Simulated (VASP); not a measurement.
# NaCl (Pm-3m) in VASP: single point with PBE

Aim: the single point of NaCl with PBE.

Everything below comes from runs of VASP 6.6.1. Logs are shortened: lines on timing, memory, paths and dates and some standing lists are left out, and cuts for length are marked.

### 1 The structure

It takes space group Pm-3m (No. 221, cubic). The conventional cell has a = 2.860 Å, b = 2.860 Å, c = 2.860 Å, α = 90.00°, β = 90.00°, γ = 90.00°. Cl (site symmetry m-3m) has 8 Na at 2.48 Å as nearest neighbours. Na (site symmetry m-3m) has 8 Cl at 2.48 Å as nearest neighbours.

Measurements of this composition are mostly on another form, of space group No. 225.

### 2 Single point, PBE

INCAR reads:

```
SYSTEM = NaCl
PREC     = Accurate       ! precision mode
ENCUT    = 520            ! plane-wave cutoff, eV
EDIFF    = 1E-7           ! SCF threshold, eV
ISMEAR   = -1             ! smearing method
SIGMA    = 0.05           ! smearing width, eV
LREAL    = .FALSE.        ! projectors in reciprocal space
LASPH    = .TRUE.         ! aspherical terms in the spheres
NELM     = 100            ! most SCF steps
ALGO     = Normal         ! electronic algorithm
ISIF     = 2              ! what is computed and relaxed
LWAVE    = .FALSE.        ! write WAVECAR
LCHARG   = .FALSE.        ! write CHGCAR
GGA      = PE             ! functional
NBANDS   = 14             ! bands
```

KPOINTS reads:

```
regular mesh
0
G
  8 8 8
  0 0 0
```

POSCAR reads:

```
NaCl
1.0
    2.8600000000      0.0000000000      0.0000000000
    0.0000000000      2.8600000000      0.0000000000
    0.0000000000      0.0000000000      2.8600000000
Cl Na
1 1
Direct
    0.5000000000      0.5000000000      0.5000000000
    0.0000000000      0.0000000000      0.0000000000
```

Potentials or basis: VASP PAW PBE potentials, release 64 (Cl, Na_pv).

Started as:

```sh
cat potpaw_PBE.64/Cl/POTCAR potpaw_PBE.64/Na_pv/POTCAR > POTCAR
mpirun -np 1 vasp_std > vasp.out
```

OUTCAR:

```text
SYSTEM = NaCl
   PREC = Accurate
   ENCUT = 520
   EDIFF = 1E-7
   ISMEAR = -1
   LREAL = .FALSE.
   LASPH = .TRUE.
   NELM = 100
   ISIF = 2
   GGA = PE

 ion  position               nearest neighbor table
   1  0.500  0.500  0.500-   2 2.48   2 2.48   2 2.48   2 2.48   2 2.48   2 2.48   2 2.48   2 2.48

   2  0.000  0.000  0.000-   1 2.48   1 2.48   1 2.48   1 2.48   1 2.48   1 2.48   1 2.48   1 2.48

  LATTYP: Found a simple cubic cell.
 ALAT       =     2.8600000000

  Lattice vectors:

 A1 = (   2.8600000000,   0.0000000000,   0.0000000000)
 A2 = (   0.0000000000,   2.8600000000,   0.0000000000)
 A3 = (   0.0000000000,   0.0000000000,   2.8600000000)

Analysis of symmetry for initial positions (statically):
=====================================================================
 Subroutine PRICEL returns:
 Original cell was already a primitive cell.

 Routine SETGRP: Setting up the symmetry group for a
 simple cubic supercell.

 Subroutine GETGRP returns: Found 48 space group operations
 (whereof 48 operations were pure point group operations)
 out of a pool of 48 trial point group operations.

The static configuration has the point symmetry O_h .

Analysis of symmetry for dynamics (positions and initial velocities):
=====================================================================
 Subroutine PRICEL returns:
 Original cell was already a primitive cell.

 Routine SETGRP: Setting up the symmetry group for a
 simple cubic supercell.

 Subroutine GETGRP returns: Found 48 space group operations
 (whereof 48 operations were pure point group operations)
 out of a pool of 48 trial point group operations.

The dynamic configuration has the point symmetry O_h .

 Subroutine INISYM returns: Found 48 space group operations
 (whereof 48 operations are pure point group operations),
 and found     1 'primitive' translations

----------------------------------------------------------------------------------------

                                     Primitive cell

  volume of cell :      23.3937

  direct lattice vectors                    reciprocal lattice vectors
     2.860000000  0.000000000  0.000000000     0.349650350  0.000000000  0.000000000
     0.000000000  2.860000000  0.000000000     0.000000000  0.349650350  0.000000000
     0.000000000  0.000000000  2.860000000     0.000000000  0.000000000  0.349650350

  length of vectors
     2.860000000  2.860000000  2.860000000     0.349650350  0.349650350  0.349650350

  position of ions in fractional coordinates (direct lattice)
     0.500000000  0.500000000  0.500000000
     0.000000000  0.000000000  0.000000000

  ion indices of the primitive-cell ions
   primitive index   ion index
                 1           1
                 2           2

----------------------------------------------------------------------------------------

 KPOINTS: regular mesh

Automatic generation of k-mesh.
 Grid dimensions read from file:
 generate k-points for:    8    8    8

 Generating k-lattice:

  Cartesian coordinates                     Fractional coordinates (reciprocal lattice)
     0.043706294  0.000000000  0.000000000     0.125000000  0.000000000  0.000000000
     0.000000000  0.043706294  0.000000000     0.000000000  0.125000000  0.000000000
     0.000000000  0.000000000  0.043706294     0.000000000  0.000000000  0.125000000

  Length of vectors
     0.043706294  0.043706294  0.043706294

  Shift w.r.t. Gamma in fractional coordinates (k-lattice)
     0.000000000  0.000000000  0.000000000

 Subroutine IBZKPT returns following result:
 ===========================================

 Found     35 irreducible k-points:

 Following reciprocal coordinates:
            Coordinates               Weight
  0.000000  0.000000  0.000000      1.000000
  0.125000  0.000000  0.000000      6.000000
  0.250000  0.000000  0.000000      6.000000
  0.375000  0.000000  0.000000      6.000000
  0.500000  0.000000  0.000000      3.000000
  0.125000  0.125000  0.000000     12.000000
[... 16 lines left out ...]
  0.375000  0.375000  0.125000     24.000000
  0.500000  0.375000  0.125000     24.000000
 [... further k-points ...]
   k-points           NKPTS =     35   k-points in BZ     NKDIM =     35   number of bands    NBANDS=     14
   number of dos      NEDOS =    301   number of ions     NIONS =      2
   total plane-waves  NPLWV =  13824
   dimension x,y,z NGX =    24 NGY =   24 NGZ =   24
   dimension x,y,z NGXF=    48 NGYF=   48 NGZF=   48
   ions per type =               1   1
   NGX,Y,Z   is equivalent  to a cutoff of  13.95, 13.95, 13.95 a.u.
   NGXF,Y,Z  is equivalent  to a cutoff of  27.90, 27.90, 27.90 a.u.
 SYSTEM =  NaCl
   PREC   = accura    normal or accurate (medium, high low for compatibility)
   ISTART =      0    job   : 0-new  1-cont  2-samecut
   ICHARG =      2    charge: 1-file 2-atom 10-const
   ISPIN  =      1    spin polarized calculation?
   LNONCOLLINEAR =      F non collinear calculations
   LSORBIT =      F    spin-orbit coupling
   LASPH  =      T    aspherical Exc in radial PAW
   ENCUT  =  520.0 eV  38.22 Ry    6.18 a.u.   5.32  5.32  5.32*2*pi/ulx,y,z
   NELM   =    100;   NELMIN=  2; NELMDL= -5     # of ELM steps
   EDIFF  = 0.1E-06   stopping-criterion for ELM
   LREAL  =      F    real-space projection
   EDIFFG = 0.1E-05   stopping-criterion for IOM
   NSW    =      0    number of steps for IOM
   IBRION =     -1    ionic relax: 0-MD 1-quasi-New 2-CG
   NFREE  =      0    steps in history (QN), initial steepest desc. (CG)
   ISIF   =      2    stress and relaxation
   ISYM   =      2    0-nonsym 1-usesym 2-fastsym
   POTIM  = 0.5000    time-step for ionic-motion
   TEBEG  =    0.0;   TEEND  =   0.0 temperature during run
   PSTRESS=    0.0 pullay stress
   NELECT =      14.0000    total number of electrons
   NUPDOWN=      -1.0000    fix difference up-down
   EMIN   =  10.00;   EMAX   =-10.00  energy-range for DOS
   EFERMI =   0.00;   METHOD = LEGACY
   ISMEAR =    -1;   SIGMA  =   0.05  broadening in eV -4-tet -1-fermi 0-gaus
   EFERMI_NEDOS =   21; number of points for ismear=-14 and -15
   IALGO  =     38    algorithm
   IMIX   =      4    mixing-type and parameters
     AMIX     =   0.40;   BMIX     =  1.00
     AMIX_MAG =   1.60;   BMIX_MAG =  1.00
  volume/ion in A,a.u.               =      11.70        78.93
  Fermi-wavevector in a.u.,A,eV,Ry     =   1.379595  2.607056 25.895713  1.903281
  Thomas-Fermi vector in A             =   2.504550
   LORBIT       =      0    0 simple, 1 ext, 2 COOP (PROOUT), +10 PAW based schemes
   GGA     = PE    functional components
[... 5 lines left out ...]
 non-spin polarized calculation
  energy-cutoff  :      520.00
  volume of cell :       23.39
 maximum number of plane-waves:       647
 NGX is ok and might be reduce to    24
   NGX = 11   NGY = 11   NGZ = 11

 number of electron      13.9999997 magnetization

 Free energy of the ion-electron system (eV)
  ---------------------------------------------------
  ext. energy  EPLUGINS =         0.00000000
  ---------------------------------------------------
  free energy    TOTEN  =        -4.19962369 eV

  energy without entropy =       -4.19962369  energy(sigma->0) =       -4.19962369

 E-fermi :   7.9068     XC(G=0): -11.3704

 val. band max:        6.8069301418   @ k =   0.5000   0.5000   0.0000
 cond. band min:      11.2234047035   @ k =   0.5000   0.5000   0.0000
 fundamental gap:      4.4164745616
 Fermi energy:         7.9067902832

 k-point     1 :       0.0000    0.0000    0.0000
  band No.  band energies     occupation
      1     -15.8942      2.00000
      2     -15.8942      2.00000
      3     -15.8942      2.00000
      4     -10.1683      2.00000
      5       5.5487      2.00000
      6       5.5487      2.00000
      7       5.5487      2.00000
      8      13.4867      0.00000
      9      13.4867      0.00000
     10      14.2503      0.00000
     11      24.6378      0.00000
     12      24.6378      0.00000
     13      24.6378      0.00000
     14      29.3420      0.00000

 k-point     2 :       0.1250    0.0000    0.0000
  band No.  band energies     occupation
      1     -15.9631      2.00000
      2     -15.8889      2.00000
      3     -15.8889      2.00000
      4      -9.9623      2.00000
      5       4.3838      2.00000
      6       5.6126      2.00000
      7       5.6126      2.00000
      8      13.7322      0.00000
      9      14.1269      0.00000
     10      15.4049      0.00000
     11      23.3937      0.00000
     12      23.3937      0.00000
     13      24.8123      0.00000
     14      27.9233      0.00000

 k-point     3 :       0.2500    0.0000    0.0000
  band No.  band energies     occupation
      1     -16.1206      2.00000
      2     -15.8761      2.00000
      3     -15.8761      2.00000
      4      -9.4270      2.00000
      5       2.2967      2.00000
      6       5.7741      2.00000
      7       5.7741      2.00000
      8      14.4393      0.00000
      9      14.8542      0.00000
     10      18.3555      0.00000
     11      21.4605      0.00000
     12      21.4605      0.00000
     13      24.5857      0.00000
     14      25.2832      0.00000
[... 324 lines left out ...]
 k-point    23 :       0.3750    0.3750    0.1250
  band No.  band energies     occupation
      1     -16.1376      2.00000
      2     -16.1021      2.00000
      3     -15.8766      2.00000
      4      -7.9286      2.00000
      5       1.7734      2.00000
      6       1.9243      2.00000
      7       5.6443      2.00000
      8      12.8462      0.00000
      9      17.6218      0.00000
     10      18.0195      0.00000
     11      18.9104      0.00000
     12      23.6140      0.00000
     13      24.2985      0.00000
     14      27.9706      0.00000

 k-point    24 :       0.5000    0.3750    0.1250
  band No.  band energies     occupation
      1     -16.1628      2.00000
      2     -16.0985      2.00000
      3     -15.8713      2.00000
      4      -7.7646      2.00000
      5       1.2866      2.00000
      6       2.0779      2.00000
      7       5.7735      2.00000
      8      12.1701      0.00000
      9      17.4902      0.00000
     10      17.9950      0.00000
     11      18.9193      0.00000
     12      24.0940      0.00000
     13      24.5891      0.00000
     14      28.4841      0.00000

 [... further k-points ...]
[... 5 lines left out ...]
  --------------------------------------------------------------------------------------
  -------------------------------------------------------------------------------------
  Total        9.5112632      9.5112632      9.5112632     -0.0000000     -0.0000000      0.0000000
  in kB      651.4043925    651.4043925    651.4043925     -0.0000000     -0.0000000      0.0000000
  external PRESSURE =     651.4043925 kB  Pullay stress =       0.0000000 kB

 VOLUME and BASIS-vectors are now :
 -----------------------------------------------------------------------------
  energy-cutoff  :      520.00
  volume of cell :       23.39
      direct lattice vectors                 reciprocal lattice vectors
     2.860000000  0.000000000  0.000000000     0.349650350  0.000000000  0.000000000
     0.000000000  2.860000000  0.000000000     0.000000000  0.349650350  0.000000000
     0.000000000  0.000000000  2.860000000     0.000000000  0.000000000  0.349650350

 POSITION                                       TOTAL-FORCE (eV/Angst)
 -----------------------------------------------------------------------------------
      1.43000      1.43000      1.43000         0.000000      0.000000      0.000000
      0.00000      0.00000      0.00000         0.000000      0.000000      0.000000
 -----------------------------------------------------------------------------------
    total drift:                                0.000000     -0.000000     -0.000000

  FREE ENERGIE OF THE ION-ELECTRON SYSTEM (eV)
  ---------------------------------------------------
  free  energy   TOTEN  =        -4.1996236869 eV

  energy  without entropy=       -4.1996236869  energy(sigma->0) =       -4.19962369
```

Wall time 5.1 s (1 thread of Intel Xeon Platinum 8375C at 2.90GHz (Ice Lake), shared host); peak memory 0.13 GiB.

Results:

```
Free energy            : -4.1996 eV
Pressure               : 65.1 GPa
Band gap on the k mesh : 4.42 eV, direct
```

Caveat: the pressure on the cell as given is tens of GPa.
